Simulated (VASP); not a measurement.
# PIr2 (Fm-3m) in VASP: single point with r2SCAN

Aim: the single point of PIr2 with r2SCAN.

Program: VASP 6.6.1. These are calculated values, not measurements. Logs are shortened: lines on timing, memory, paths and dates and some standing lists are left out, and cuts for length are marked.

## (1) The cell of the first run

The structure is cubic, space group Fm-3m (No. 225). The conventional cell has a = 5.617 Å, b = 5.617 Å, c = 5.617 Å, α = 90.00°, β = 90.00°, γ = 90.00°. Within 3.2 Å of P (site symmetry m-3m) lie 8 Ir at 2.43 Å. Ir (site symmetry -43m) has 4 P at 2.43 Å and 6 Ir at 2.81 Å within 3.2 Å.

## (2) Single point, r2SCAN (strained)

Contents of POSCAR:

```
PIr2
1.0
    0.0000000000      2.8082652750      2.8082652750
    2.8082652750      0.0000000000      2.8082652750
    2.8082652750      2.8082652750      0.0000000000
P Ir
1 2
Direct
    0.0000000000      0.0000000000      0.0000000000
    0.2500000000      0.2500000000      0.2500000000
    0.7500000000      0.7500000000      0.7500000000
```

Contents of INCAR.step1:

```
SYSTEM = PIr2
PREC = Accurate
ENCUT = 520
ISMEAR = 0
SIGMA = 0.1
LREAL = .False.
LASPH = .True.
NELM = 100
NBANDS = 18
GGA = PE
ALGO = Normal
EDIFF = 1E-4
LWAVE = .True.
LCHARG = .False.
```

Contents of INCAR.step2:

```
SYSTEM = PIr2
PREC = Accurate
ENCUT = 520
EDIFF = 1E-6
ISMEAR = 0
SIGMA = 0.1
LREAL = .False.
LASPH = .True.
NELM = 100
ALGO = Normal
ISIF = 2
LWAVE = .False.
LCHARG = .False.
METAGGA = R2SCAN
LMIXTAU = .True.
NBANDS = 18
ISTART = 1
```

Contents of KPOINTS:

```
regular mesh
0
Gamma
  14 14 14
  0 0 0
```

Potentials or basis: VASP PAW PBE potentials, release 64 (P, Ir).

Command:

```
> cat potpaw_PBE.64/P/POTCAR potpaw_PBE.64/Ir/POTCAR > POTCAR
> cp INCAR.step1 INCAR
> mpirun -np 1 vasp_std > vasp.out
> cp INCAR.step2 INCAR
> mpirun -np 1 vasp_std > vasp.out
```

OUTCAR:

```text
SYSTEM = PIr2
   PREC = Accurate
   ENCUT = 520
   EDIFF = 1E-6
   ISMEAR = 0
   LREAL = .False.
   LASPH = .True.
   NELM = 100
   ISIF = 2
   METAGGA = R2SCAN
   ISTART = 1

 ion  position               nearest neighbor table
   1  0.000  0.000  0.000-   3 2.43   3 2.43   3 2.43   2 2.43   3 2.43   2 2.43   2 2.43   2 2.43

   2  0.250  0.250  0.250-   1 2.43   1 2.43   1 2.43   1 2.43   3 2.81   3 2.81   3 2.81   3 2.81
                             3 2.81   3 2.81
   3  0.750  0.750  0.750-   1 2.43   1 2.43   1 2.43   1 2.43   2 2.81   2 2.81   2 2.81   2 2.81
                             2 2.81   2 2.81

  LATTYP: Found a face centered cubic cell.
 ALAT       =     5.6165305500

  Lattice vectors:

 A1 = (   0.0000000000,   2.8082652750,   2.8082652750)
 A2 = (   2.8082652750,   0.0000000000,   2.8082652750)
 A3 = (   2.8082652750,   2.8082652750,   0.0000000000)

Analysis of symmetry for initial positions (statically):
=====================================================================
 Subroutine PRICEL returns:
 Original cell was already a primitive cell.

 Routine SETGRP: Setting up the symmetry group for a
 face centered cubic supercell.

 Subroutine GETGRP returns: Found 48 space group operations
 (whereof 48 operations were pure point group operations)
 out of a pool of 48 trial point group operations.

The static configuration has the point symmetry O_h .

Analysis of symmetry for dynamics (positions and initial velocities):
=====================================================================
 Subroutine PRICEL returns:
 Original cell was already a primitive cell.

 Routine SETGRP: Setting up the symmetry group for a
 face centered cubic supercell.

 Subroutine GETGRP returns: Found 48 space group operations
 (whereof 48 operations were pure point group operations)
 out of a pool of 48 trial point group operations.

The dynamic configuration has the point symmetry O_h .

 Subroutine INISYM returns: Found 48 space group operations
 (whereof 48 operations are pure point group operations),
 and found     1 'primitive' translations

----------------------------------------------------------------------------------------

                                     Primitive cell

  volume of cell :      44.2939

  direct lattice vectors                    reciprocal lattice vectors
     0.000000000  2.808265275  2.808265275    -0.178045858  0.178045858  0.178045858
     2.808265275  0.000000000  2.808265275     0.178045858 -0.178045858  0.178045858
     2.808265275  2.808265275  0.000000000     0.178045858  0.178045858 -0.178045858

  length of vectors
     3.971486839  3.971486839  3.971486839     0.308384472  0.308384472  0.308384472

  position of ions in fractional coordinates (direct lattice)
     0.000000000  0.000000000  0.000000000
     0.250000000  0.250000000  0.250000000
     0.750000000  0.750000000  0.750000000

  ion indices of the primitive-cell ions
   primitive index   ion index
                 1           1
                 2           2
                 3           3

----------------------------------------------------------------------------------------

 KPOINTS: regular mesh

Automatic generation of k-mesh.
 Grid dimensions read from file:
 generate k-points for:   14   14   14

 Generating k-lattice:

  Cartesian coordinates                     Fractional coordinates (reciprocal lattice)
    -0.012717561  0.012717561  0.012717561     0.071428571  0.000000000  0.000000000
     0.012717561 -0.012717561  0.012717561     0.000000000  0.071428571  0.000000000
     0.012717561  0.012717561 -0.012717561     0.000000000  0.000000000  0.071428571

  Length of vectors
     0.022027462  0.022027462  0.022027462

  Shift w.r.t. Gamma in fractional coordinates (k-lattice)
     0.000000000  0.000000000  0.000000000

 Subroutine IBZKPT returns following result:
 ===========================================

 Found    104 irreducible k-points:

 Following reciprocal coordinates:
            Coordinates               Weight
  0.000000  0.000000  0.000000      1.000000
  0.071429  0.000000  0.000000      8.000000
  0.142857  0.000000  0.000000      8.000000
  0.214286  0.000000  0.000000      8.000000
  0.285714  0.000000  0.000000      8.000000
  0.357143  0.000000  0.000000      8.000000
[... 16 lines left out ...]
  0.214286  0.142857  0.000000     24.000000
  0.285714  0.142857  0.000000     24.000000
 [... further k-points ...]
   k-points           NKPTS =    104   k-points in BZ     NKDIM =    104   number of bands    NBANDS=     18
   number of dos      NEDOS =    301   number of ions     NIONS =      3
   total plane-waves  NPLWV =  27000
   dimension x,y,z NGX =    30 NGY =   30 NGZ =   30
   dimension x,y,z NGXF=    60 NGYF=   60 NGZF=   60
   ions per type =               1   2
   NGX,Y,Z   is equivalent  to a cutoff of  12.56, 12.56, 12.56 a.u.
   NGXF,Y,Z  is equivalent  to a cutoff of  25.12, 25.12, 25.12 a.u.
 SYSTEM =  PIr2
   PREC   = accura    normal or accurate (medium, high low for compatibility)
   ISTART =      1    job   : 0-new  1-cont  2-samecut
   ICHARG =      0    charge: 1-file 2-atom 10-const
   ISPIN  =      1    spin polarized calculation?
   LNONCOLLINEAR =      F non collinear calculations
   LSORBIT =      F    spin-orbit coupling
   LASPH  =      T    aspherical Exc in radial PAW
   ENCUT  =  520.0 eV  38.22 Ry    6.18 a.u.   7.38  7.38  7.38*2*pi/ulx,y,z
   NELM   =    100;   NELMIN=  2; NELMDL=  0     # of ELM steps
   EDIFF  = 0.1E-05   stopping-criterion for ELM
   LREAL  =      F    real-space projection
   EDIFFG = 0.1E-04   stopping-criterion for IOM
   NSW    =      0    number of steps for IOM
   IBRION =     -1    ionic relax: 0-MD 1-quasi-New 2-CG
   NFREE  =      0    steps in history (QN), initial steepest desc. (CG)
   ISIF   =      2    stress and relaxation
   ISYM   =      2    0-nonsym 1-usesym 2-fastsym
   POTIM  = 0.5000    time-step for ionic-motion
   TEBEG  =    0.0;   TEEND  =   0.0 temperature during run
   PSTRESS=    0.0 pullay stress
   NELECT =      23.0000    total number of electrons
   NUPDOWN=      -1.0000    fix difference up-down
   EMIN   =  10.00;   EMAX   =-10.00  energy-range for DOS
   EFERMI =   0.00;   METHOD = LEGACY
   ISMEAR =     0;   SIGMA  =   0.10  broadening in eV -4-tet -1-fermi 0-gaus
   EFERMI_NEDOS =   21; number of points for ismear=-14 and -15
   IALGO  =     38    algorithm
   IMIX   =      4    mixing-type and parameters
     AMIX     =   0.40;   BMIX     =  1.00
     AMIX_MAG =   1.60;   BMIX_MAG =  1.00
  volume/ion in A,a.u.               =      14.76        99.64
  Fermi-wavevector in a.u.,A,eV,Ry     =   1.315839  2.486575 23.557555  1.731431
  Thomas-Fermi vector in A             =   2.445993
   LORBIT       =      0    0 simple, 1 ext, 2 COOP (PROOUT), +10 PAW based schemes
   METAGGA = R2SCAN    functional components
   LHFCALC =     F    Hartree Fock is set to
   AEXX    =    0.0000 exact exchange contribution
   IVDW    =     0    specifies the selected vdW correction
   LEPSILON=     F    determine dielectric tensor
   LRPA    =     F    only Hartree local field effects (RPA)
 non-spin polarized calculation
 Gauss-broadening in eV      SIGMA  =   0.10
  energy-cutoff  :      520.00
  volume of cell :       44.29
 maximum number of plane-waves:      1243
 NGX is ok and might be reduce to    30
   NGX = 15   NGY = 15   NGZ = 15

 number of electron      22.9999999 magnetization

 Free energy of the ion-electron system (eV)
  ---------------------------------------------------
  ext. energy  EPLUGINS =         0.00000000
  ---------------------------------------------------
  free energy    TOTEN  =      -115.09210877 eV

  energy without entropy =     -115.08871443  energy(sigma->0) =     -115.09041160

 E-fermi :   9.1566     XC(G=0): -13.7583

 val. band max:        9.1265538396   @ k =   0.3571   0.1429   0.0000
 cond. band min:       9.1608669541   @ k =   0.5000   0.3571   0.1429
 fundamental gap:      0.0343131144
 Fermi energy:         9.1565992604

 k-point     1 :       0.0000    0.0000    0.0000
  band No.  band energies     occupation
      1      -5.6289      2.00000
      2       1.5502      2.00000
      3       1.5502      2.00000
      4       1.5502      2.00000
      5       3.3730      2.00000
      6       3.3730      2.00000
[... 10 lines left out ...]
     17      14.2617      0.00000
     18      14.2617      0.00000

 k-point     2 :       0.0714    0.0000    0.0000
  band No.  band energies     occupation
      1      -5.5657      2.00000
      2       1.5227      2.00000
      3       1.5927      2.00000
      4       1.5927      2.00000
      5       3.4295      2.00000
      6       3.4295      2.00000
[... 10 lines left out ...]
     17      14.6532      0.00000
     18      14.6533      0.00000

 k-point     3 :       0.1429    0.0000    0.0000
  band No.  band energies     occupation
      1      -5.3832      2.00000
      2       1.4548      2.00000
      3       1.7165      2.00000
      4       1.7165      2.00000
      5       3.5984      2.00000
      6       3.5984      2.00000
[... 10 lines left out ...]
     17      15.4163      0.00000
     18      15.4163      0.00000

 k-point     4 :       0.2143    0.0000    0.0000
  band No.  band energies     occupation
      1      -5.1037      2.00000
      2       1.3804      2.00000
      3       1.9103      2.00000
      4       1.9103      2.00000
      5       3.8768      2.00000
      6       3.8768      2.00000
[... 10 lines left out ...]
     17      16.2151      0.00000
     18      16.2151      0.00000

 k-point     5 :       0.2857    0.0000    0.0000
  band No.  band energies     occupation
      1      -4.7679      2.00000
      2       1.3317      2.00000
      3       2.1525      2.00000
      4       2.1525      2.00000
      5       4.2578      2.00000
      6       4.2578      2.00000
[... 10 lines left out ...]
     17      16.8658      0.00000
     18      16.8658      0.00000

 k-point     6 :       0.3571    0.0000    0.0000
  band No.  band energies     occupation
      1      -4.4372      2.00000
      2       1.3226      2.00000
      3       2.4058      2.00000
      4       2.4058      2.00000
      5       4.7250      2.00000
      6       4.7250      2.00000
[... 10 lines left out ...]
     17      17.2710      0.00000
     18      17.2710      0.00000

 k-point     7 :       0.4286    0.0000    0.0000
  band No.  band energies     occupation
      1      -4.1893      2.00000
      2       1.3408      2.00000
      3       2.6103      2.00000
      4       2.6103      2.00000
      5       5.2297      2.00000
      6       5.2297      2.00000
[... 10 lines left out ...]
     17      17.4568      0.00000
     18      17.4568      0.00000

 k-point     8 :       0.5000    0.0000    0.0000
  band No.  band energies     occupation
      1      -4.0964      2.00000
      2       1.3535      2.00000
      3       2.6913      2.00000
      4       2.6913      2.00000
      5       5.5360      2.00000
      6       5.5360      2.00000
[... 10 lines left out ...]
     17      17.5060      0.00000
     18      17.8145      0.00000
[... 229 lines left out ...]
     17      15.9854      0.00000
     18      17.0924      0.00000

 k-point    20 :      -0.1429    0.0714    0.0000
  band No.  band energies     occupation
      1      -5.2484      2.00000
      2       1.3672      2.00000
      3       1.7506      2.00000
      4       1.9214      2.00000
      5       3.6501      2.00000
      6       3.7953      2.00000
[... 10 lines left out ...]
     17      15.3254      0.00000
     18      16.2451      0.00000

 k-point    21 :      -0.0714    0.0714    0.0000
  band No.  band energies     occupation
      1      -5.4629      2.00000
      2       1.4509      2.00000
      3       1.6296      2.00000
      4       1.7284      2.00000
      5       3.4849      2.00000
      6       3.5588      2.00000
[... 10 lines left out ...]
     17      14.7769      0.00000
     18      15.3230      0.00000

 k-point    22 :       0.1429    0.1429    0.0000
  band No.  band energies     occupation
      1      -5.3045      2.00000
      2       1.1807      2.00000
      3       1.9104      2.00000
      4       1.9104      2.00000
      5       3.5188      2.00000
      6       3.7789      2.00000
[... 10 lines left out ...]
     17      15.5852      0.00000
     18      15.5852      0.00000

 k-point    23 :       0.2143    0.1429    0.0000
  band No.  band energies     occupation
      1      -5.1003      2.00000
      2       1.0523      2.00000
      3       2.0924      2.00000
      4       2.1154      2.00000
      5       3.6452      2.00000
      6       4.0038      2.00000
[... 10 lines left out ...]
     17      16.1629      0.00000
     18      16.1692      0.00000

 k-point    24 :       0.2857    0.1429    0.0000
  band No.  band energies     occupation
      1      -4.8176      2.00000
      2       0.9966      2.00000
      3       2.2755      2.00000
      4       2.3598      2.00000
      5       3.8875      2.00000
      6       4.3032      2.00000
[... 10 lines left out ...]
     17      16.7404      0.00000
     18      16.7787      0.00000

 [... further k-points ...]
[... 5 lines left out ...]
  --------------------------------------------------------------------------------------
  -------------------------------------------------------------------------------------
  Total       -2.4525947     -2.4525947     -2.4525947      0.0000000      0.0000000      0.0000000
  in kB      -88.7139642    -88.7139642    -88.7139642      0.0000000      0.0000000      0.0000000
  external PRESSURE =     -88.7139642 kB  Pullay stress =       0.0000000 kB

 VOLUME and BASIS-vectors are now :
 -----------------------------------------------------------------------------
  energy-cutoff  :      520.00
  volume of cell :       44.29
      direct lattice vectors                 reciprocal lattice vectors
     0.000000000  2.808265275  2.808265275    -0.178045858  0.178045858  0.178045858
     2.808265275  0.000000000  2.808265275     0.178045858 -0.178045858  0.178045858
     2.808265275  2.808265275  0.000000000     0.178045858  0.178045858 -0.178045858

 POSITION                                       TOTAL-FORCE (eV/Angst)
 -----------------------------------------------------------------------------------
      0.00000      0.00000      0.00000        -0.000000     -0.000000     -0.000000
      1.40413      1.40413      1.40413         0.000000      0.000000      0.000000
      4.21240      4.21240      4.21240        -0.000000     -0.000000     -0.000000
 -----------------------------------------------------------------------------------
    total drift:                               -0.000000      0.000000      0.000000

  FREE ENERGIE OF THE ION-ELECTRON SYSTEM (eV)
  ---------------------------------------------------
  free  energy   TOTEN  =      -115.0921087671 eV

  energy  without entropy=     -115.0887144335  energy(sigma->0) =     -115.09041160
```

Run time: 5.1 min. Hardware: 1 thread of AMD EPYC 7R43 (Zen 3), shared host; peak memory 0.19 GiB.

Results:

| Quantity | Value |
| --- | --- |
| Free energy | -115.0921 eV |
| Pressure | -8.9 GPa |
| Band gap on the k mesh | zero (an odd number of electrons rules out a gap without spin polarisation) |

Levels at points of the mesh, in eV from the Fermi level:
```
           k point  band 9  band 10  band 11  band 12  band 13  band 14  band 15  band 16
(0.00, 0.00, 0.00)   -0.64     0.71     1.60     1.60     4.43     4.43     4.43     5.11
(0.50, 0.00, 0.00)   -2.79    -2.53    -2.53    -2.47     3.74     4.32     4.32     8.35
(0.50, 0.50, 0.00)   -2.46    -0.83    -0.83    -0.18     1.46     1.71     5.44     6.59
```

Caveat: the cell differs from its parent crystal (strained); the cell stands under tension; the PAW data sets were made with another functional, which shifts forces and pressure a little; spin-orbit coupling is left out, which moves the levels of the heavy elements.
